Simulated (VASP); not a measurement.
# CaMg2 (P-62m) in VASP: further runs

Runs on CaMg2. Level: PBEsol. Tasks: single point.

Program: VASP 6.6.1. These are calculated values, not measurements. Logs are shortened: lines on timing, memory, paths and dates and some standing lists are left out, and cuts for length are marked.

## Step 1: The structure

Symmetry: P-62m, No. 189, hexagonal system. The conventional cell has a = 6.161 Å, b = 6.161 Å, c = 5.679 Å, α = 90.00°, β = 90.00°, γ = 120.00°. Ca (site symmetry -6) is surrounded by 9 Mg at 3.55 to 3.56 Å and 3 Ca at 3.56 Å. Around Mg (site symmetry m2m) lie 8 Mg at 3.29 to 3.70 Å and 4 Ca at 3.55 Å. Around Mg (site symmetry -62m) lie 6 Mg at 3.42 Å and 6 Ca at 3.56 Å.

The cell comes from a database or a generator and needn't be the stable form of this composition.

## Step 2: Single point, PBEsol

Contents of INCAR:

```
PREC = Accurate
ENCUT = 520
EDIFF = 1E-6
ISMEAR = -1
SIGMA = 0.15
LREAL = F
LASPH = T
NELM = 60
ALGO = Normal
ISIF = 2
LWAVE = F
LCHARG = F
GGA = PS
NBANDS = 23
```

Contents of KPOINTS:

```
regular mesh
0
Gamma
  5 5 4
```

Contents of POSCAR:

```
CaMg2
1.0
    6.1605857463      0.0000000000      0.0000000000
   -3.0802928732      5.3352234482      0.0000000000
    0.0000000000      0.0000000000      5.6786269738
Ca Mg
2 4
Direct
    0.3333333333      0.6666666667      0.5000000000
    0.6666666667      0.3333333333      0.5000000000
    0.6915410000      0.0000000000      0.0000000000
    0.0000000000      0.6915410000      0.0000000000
    0.3084590000      0.3084590000      0.0000000000
    0.0000000000      0.0000000000      0.5000000000
```

Potentials or basis: VASP PAW PBE potentials, release 64 (Ca_sv, Mg).

Run with:

```sh
$ cat potpaw_PBE.64/Ca_sv/POTCAR potpaw_PBE.64/Mg/POTCAR > POTCAR
$ mpirun -np 1 vasp_std > vasp.out
```

OUTCAR:

```text
PREC = Accurate
   ENCUT = 520
   EDIFF = 1E-6
   ISMEAR = -1
   LREAL = F
   LASPH = T
   NELM = 60
   ISIF = 2
   GGA = PS

 ion  position               nearest neighbor table
   1  0.333  0.667  0.500-
   2  0.667  0.333  0.500-
   3  0.692  0.000  0.000-   5 3.29   4 3.29   6 3.42   6 3.42
   4  0.000  0.692  0.000-   5 3.29   3 3.29   6 3.42   6 3.42
   5  0.308  0.308  0.000-   4 3.29   3 3.29   6 3.42   6 3.42
   6  0.000  0.000  0.500-   5 3.42   5 3.42   4 3.42   4 3.42   3 3.42   3 3.42

  LATTYP: Found a hexagonal cell.
 ALAT       =     6.1605857463
 C/A-ratio  =     0.9217673786

  Lattice vectors:

 A1 = (   6.1605857463,   0.0000000000,   0.0000000000)
 A2 = (  -3.0802928732,   5.3352234482,   0.0000000000)
 A3 = (   0.0000000000,   0.0000000000,   5.6786269738)

Analysis of symmetry for initial positions (statically):
=====================================================================
 Subroutine PRICEL returns:
 Original cell was already a primitive cell.

 Routine SETGRP: Setting up the symmetry group for a
 hexagonal supercell.

 Subroutine GETGRP returns: Found 12 space group operations
 (whereof 12 operations were pure point group operations)
 out of a pool of 24 trial point group operations.

The static configuration has the point symmetry D_3h.

Analysis of symmetry for dynamics (positions and initial velocities):
=====================================================================
 Subroutine PRICEL returns:
 Original cell was already a primitive cell.

 Routine SETGRP: Setting up the symmetry group for a
 hexagonal supercell.

 Subroutine GETGRP returns: Found 12 space group operations
 (whereof 12 operations were pure point group operations)
 out of a pool of 24 trial point group operations.

The dynamic configuration has the point symmetry D_3h.

 Subroutine INISYM returns: Found 12 space group operations
 (whereof 12 operations are pure point group operations),
 and found     1 'primitive' translations

----------------------------------------------------------------------------------------

                                     Primitive cell

  volume of cell :     186.6457

  direct lattice vectors                    reciprocal lattice vectors
     6.160585746  0.000000000  0.000000000     0.162322227  0.093716787  0.000000000
    -3.080292873  5.335223448  0.000000000     0.000000000  0.187433574  0.000000000
     0.000000000  0.000000000  5.678626974     0.000000000  0.000000000  0.176098906

  length of vectors
     6.160585746  6.160585478  5.678626974     0.187433566  0.187433574  0.176098906

  position of ions in fractional coordinates (direct lattice)
     0.333333333  0.666666667  0.500000000
     0.666666667  0.333333333  0.500000000
     0.691541000  0.000000000  0.000000000
     0.000000000  0.691541000  0.000000000
     0.308459000  0.308459000  0.000000000
     0.000000000  0.000000000  0.500000000

  ion indices of the primitive-cell ions
   primitive index   ion index
                 1           1
                 2           2
                 3           3
                 4           4
                 5           5
                 6           6

----------------------------------------------------------------------------------------

 KPOINTS: regular mesh

Automatic generation of k-mesh.
 Grid dimensions read from file:
 generate k-points for:    5    5    4

 Generating k-lattice:

  Cartesian coordinates                     Fractional coordinates (reciprocal lattice)
     0.032464445  0.018743357  0.000000000     0.200000000 -0.000000000  0.000000000
     0.000000000  0.037486715  0.000000000     0.000000000  0.200000000  0.000000000
     0.000000000  0.000000000  0.044024727     0.000000000  0.000000000  0.250000000

  Length of vectors
     0.037486713  0.037486715  0.044024727

  Shift w.r.t. Gamma in fractional coordinates (k-lattice)
     0.000000000  0.000000000  0.000000000

 Subroutine IBZKPT returns following result:
 ===========================================

 Found     15 irreducible k-points:

 Following reciprocal coordinates:
            Coordinates               Weight
  0.000000  0.000000  0.000000      1.000000
  0.200000  0.000000  0.000000      6.000000
  0.400000 -0.000000  0.000000      6.000000
  0.200000  0.200000  0.000000      6.000000
  0.400000  0.200000  0.000000      6.000000
  0.000000  0.000000  0.250000      2.000000
  0.200000  0.000000  0.250000     12.000000
  0.400000 -0.000000  0.250000     12.000000
  0.200000  0.200000  0.250000     12.000000
  0.400000  0.200000  0.250000     12.000000
  0.000000  0.000000  0.500000      1.000000
  0.200000  0.000000  0.500000      6.000000
  0.400000 -0.000000  0.500000      6.000000
  0.200000  0.200000  0.500000      6.000000
  0.400000  0.200000  0.500000      6.000000
   k-points           NKPTS =     15   k-points in BZ     NKDIM =     15   number of bands    NBANDS=     23
   number of dos      NEDOS =    301   number of ions     NIONS =      6
   total plane-waves  NPLWV =  96768
   dimension x,y,z NGX =    48 NGY =   48 NGZ =   42
   dimension x,y,z NGXF=    96 NGYF=   96 NGZF=   84
   ions per type =               2   4
   NGX,Y,Z   is equivalent  to a cutoff of  12.95, 12.95, 12.30 a.u.
   NGXF,Y,Z  is equivalent  to a cutoff of  25.91, 25.91, 24.59 a.u.
 SYSTEM =  unknown system
   PREC   = accura    normal or accurate (medium, high low for compatibility)
   ISTART =      0    job   : 0-new  1-cont  2-samecut
   ICHARG =      2    charge: 1-file 2-atom 10-const
   ISPIN  =      1    spin polarized calculation?
   LNONCOLLINEAR =      F non collinear calculations
   LSORBIT =      F    spin-orbit coupling
   LASPH  =      T    aspherical Exc in radial PAW
   ENCUT  =  520.0 eV  38.22 Ry    6.18 a.u.  11.45 11.45 10.56*2*pi/ulx,y,z
   NELM   =     60;   NELMIN=  2; NELMDL= -5     # of ELM steps
   EDIFF  = 0.1E-05   stopping-criterion for ELM
   LREAL  =      F    real-space projection
   EDIFFG = 0.1E-04   stopping-criterion for IOM
   NSW    =      0    number of steps for IOM
   IBRION =     -1    ionic relax: 0-MD 1-quasi-New 2-CG
   NFREE  =      0    steps in history (QN), initial steepest desc. (CG)
   ISIF   =      2    stress and relaxation
   ISYM   =      2    0-nonsym 1-usesym 2-fastsym
   POTIM  = 0.5000    time-step for ionic-motion
   TEBEG  =    0.0;   TEEND  =   0.0 temperature during run
   PSTRESS=    0.0 pullay stress
   NELECT =      28.0000    total number of electrons
   NUPDOWN=      -1.0000    fix difference up-down
   EMIN   =  10.00;   EMAX   =-10.00  energy-range for DOS
   EFERMI =   0.00;   METHOD = LEGACY
   ISMEAR =    -1;   SIGMA  =   0.15  broadening in eV -4-tet -1-fermi 0-gaus
   EFERMI_NEDOS =   21; number of points for ismear=-14 and -15
   IALGO  =     38    algorithm
   IMIX   =      4    mixing-type and parameters
     AMIX     =   0.40;   BMIX     =  1.00
     AMIX_MAG =   1.60;   BMIX_MAG =  1.00
  volume/ion in A,a.u.               =      31.11       209.92
  Fermi-wavevector in a.u.,A,eV,Ry     =   0.869871  1.643818 10.295196  0.756676
  Thomas-Fermi vector in A             =   1.988755
   LORBIT       =      0    0 simple, 1 ext, 2 COOP (PROOUT), +10 PAW based schemes
   GGA     = PS    functional components
   LHFCALC =     F    Hartree Fock is set to
   AEXX    =    0.0000 exact exchange contribution
   IVDW    =     0    specifies the selected vdW correction
   LEPSILON=     F    determine dielectric tensor
   LRPA    =     F    only Hartree local field effects (RPA)
 non-spin polarized calculation
  energy-cutoff  :      520.00
  volume of cell :      186.65
 maximum number of plane-waves:      5061
 NGX is ok and might be reduce to    48
   NGX = 23   NGY = 23   NGZ = 21

 number of electron      28.0000001 magnetization

 Free energy of the ion-electron system (eV)
  ---------------------------------------------------
  ext. energy  EPLUGINS =         0.00000000
  ---------------------------------------------------
  free energy    TOTEN  =       -11.10527519 eV

  energy without entropy =      -10.80804015  energy(sigma->0) =      -10.95665767

 E-fermi :   1.8873     XC(G=0):  -8.0359

 val. band max:        1.8360597343   @ k =   0.0000   0.0000   0.0000
 cond. band min:       1.8982994310   @ k =   0.2000   0.0000   0.2500
 fundamental gap:      0.0622396966
 Fermi energy:         1.8873176565

 k-point     1 :       0.0000    0.0000    0.0000
  band No.  band energies     occupation
      1     -39.6577      2.00000
      2     -39.6336      2.00000
      3     -20.8081      2.00000
      4     -20.8081      2.00000
      5     -20.7346      2.00000
      6     -20.7026      2.00000
[... 15 lines left out ...]
     22       4.6595      0.00000
     23       4.6596      0.00000

 k-point     2 :       0.2000    0.0000    0.0000
  band No.  band energies     occupation
      1     -39.6557      2.00000
      2     -39.6356      2.00000
      3     -20.8120      2.00000
      4     -20.7995      2.00000
      5     -20.7319      2.00000
      6     -20.7053      2.00000
[... 15 lines left out ...]
     22       4.6664      0.00000
     23       4.6793      0.00000

 k-point     3 :       0.4000   -0.0000    0.0000
  band No.  band energies     occupation
      1     -39.6510      2.00000
      2     -39.6403      2.00000
      3     -20.8179      2.00000
      4     -20.7813      2.00000
      5     -20.7257      2.00000
      6     -20.7115      2.00000
[... 15 lines left out ...]
     22       4.8241      0.00000
     23       5.1769      0.00000
[... 261 lines left out ...]
 k-point    14 :       0.2000    0.2000    0.5000
  band No.  band energies     occupation
      1     -39.6521      2.00000
      2     -39.6391      2.00000
      3     -20.8185      2.00000
      4     -20.7820      2.00000
      5     -20.7285      2.00000
      6     -20.7109      2.00000
[... 15 lines left out ...]
     22       4.5588      0.00000
     23       4.6689      0.00000

 k-point    15 :       0.4000    0.2000    0.5000
  band No.  band energies     occupation
      1     -39.6481      2.00000
      2     -39.6431      2.00000
      3     -20.8227      2.00000
      4     -20.7628      2.00000
      5     -20.7267      2.00000
      6     -20.7231      2.00000
[... 15 lines left out ...]
     22       4.2977      0.00000
     23       5.1601      0.00000

------------------------ aborting loop because EDIFF is reached ----------------------------------------

  FORCE on cell =-STRESS in cart. coord.  units (eV):
  Direction    XX          YY          ZZ          XY          YZ          ZX
  --------------------------------------------------------------------------------------
  -------------------------------------------------------------------------------------
  Total       -2.4832769     -2.4832767     -3.4418808      0.0000000      0.0000000      0.0000000
  in kB      -21.3165922    -21.3165897    -29.5453027      0.0000000      0.0000000      0.0000000
  external PRESSURE =     -24.0594949 kB  Pullay stress =       0.0000000 kB

 VOLUME and BASIS-vectors are now :
 -----------------------------------------------------------------------------
  energy-cutoff  :      520.00
  volume of cell :      186.65
      direct lattice vectors                 reciprocal lattice vectors
     6.160585746  0.000000000  0.000000000     0.162322227  0.093716787  0.000000000
    -3.080292873  5.335223448  0.000000000     0.000000000  0.187433574  0.000000000
     0.000000000  0.000000000  5.678626974     0.000000000  0.000000000  0.176098906

 POSITION                                       TOTAL-FORCE (eV/Angst)
 -----------------------------------------------------------------------------------
     -0.00000      3.55682      2.83931        -0.000000     -0.000000      0.000000
      3.08029      1.77841      2.83931        -0.000000     -0.000000      0.000000
      4.26030      0.00000      0.00000        -0.008931     -0.000000      0.000000
     -2.13015      3.68953      0.00000         0.004465     -0.007734      0.000000
      0.95014      1.64570      0.00000         0.004465      0.007734     -0.000000
      0.00000      0.00000      2.83931        -0.000000     -0.000000      0.000000
 -----------------------------------------------------------------------------------
    total drift:                                0.000000      0.000000     -0.000000

  FREE ENERGIE OF THE ION-ELECTRON SYSTEM (eV)
  ---------------------------------------------------
  free  energy   TOTEN  =       -11.1052751929 eV

  energy  without entropy=      -10.8080401451  energy(sigma->0) =      -10.95665767
```

It took 41 s on 1 thread of Intel Xeon 6975P-C (Granite Rapids), shared host; peak memory 0.32 GiB.

What came out:

| Quantity | Value |
| --- | --- |
| Free energy | -11.1053 eV |
| Pressure | -2.4 GPa |
| Largest force | 0.009 eV/Å |
| Band gap on the k mesh | none (metal or under the smearing width) |

Forces in eV/Å, atoms in the order of the input:
```
Ca   0.000  0.000  0.000
Ca   0.000  0.000  0.000
Mg  -0.009  0.000  0.000
Mg   0.004 -0.008  0.000
Mg   0.004  0.008  0.000
Mg   0.000  0.000  0.000
```

Stress tensor (GPa, compression positive):
```
-2.13  0.00  0.00
 0.00 -2.13  0.00
 0.00  0.00 -2.95
```

Levels at points of the mesh, in eV from the Fermi level:
| k point | band 12 | band 13 | band 14 | band 15 | band 16 | band 17 |
| --- | --- | --- | --- | --- | --- | --- |
| (0.00, 0.00, 0.00) | -0.90 | -0.80 | -0.21 | -0.05 | -0.05 | 0.05 |
| (0.00, 0.00, 0.50) | -0.14 | -0.11 | -0.11 | 0.12 | 0.31 | 0.31 |

Caveat: the PAW data sets were made with another functional, which shifts forces and pressure a little.

## Step 3: Single point, PBEsol

This run uses another cell than the first one, of 32.26 Å³/atom, 1.037 times its volume.

Contents of INCAR:

```
PREC = Accurate
ENCUT = 520
EDIFF = 1E-6
ISMEAR = -1
SIGMA = 0.15
LREAL = False
LASPH = True
NELM = 80
ALGO = Normal
ISIF = 2
LWAVE = False
LCHARG = False
GGA = PS
NBANDS = 23
```

Contents of KPOINTS:

```
Automatic mesh
0
Gamma
  5 5 4
```

Edit POSCAR of step 2 so:

```diff
@@ -2,5 +2,5 @@
 1.0
-    6.1605857463      0.0000000000      0.0000000000
-   -3.0802928732      5.3352234482      0.0000000000
-    0.0000000000      0.0000000000      5.6786269738
+    6.2357222458      0.0000000000      0.0000000000
+   -3.1178611229      5.4002935618      0.0000000000
+    0.0000000000      0.0000000000      5.7478853480
 Ca Mg
```

Potentials or basis: VASP PAW PBE potentials, release 64 (Ca_sv, Mg).

Run with:

```sh
$ cat potpaw_PBE.64/Ca_sv/POTCAR potpaw_PBE.64/Mg/POTCAR > POTCAR
$ mpirun -np 1 vasp_std > vasp.out
```

It took 48 s on 1 thread of Intel Xeon 6975P-C (Granite Rapids), shared host; peak memory 0.33 GiB.

It converged, with:

- Free energy: -10.9889 eV
- Pressure: -3.0 GPa
- Band gap on the k mesh: none (metal or under the smearing width)

Stress tensor (GPa, compression positive):
```
-2.74  0.00  0.00
 0.00 -2.74  0.00
 0.00  0.00 -3.52
```

Levels at points of the mesh, in eV from the Fermi level:
| k point | band 11 | band 12 | band 13 | band 14 | band 15 | band 16 | band 17 | band 18 |
| --- | --- | --- | --- | --- | --- | --- | --- | --- |
| (0.00, 0.00, 0.00) | -0.89 | -0.89 | -0.78 | -0.23 | -0.06 | -0.06 | 0.06 | 1.33 |
| (0.00, 0.00, 0.50) | -0.13 | -0.13 | -0.12 | -0.12 | 0.13 | 0.31 | 0.31 | 0.96 |

Caveat: the PAW data sets were made with another functional, which shifts forces and pressure a little.
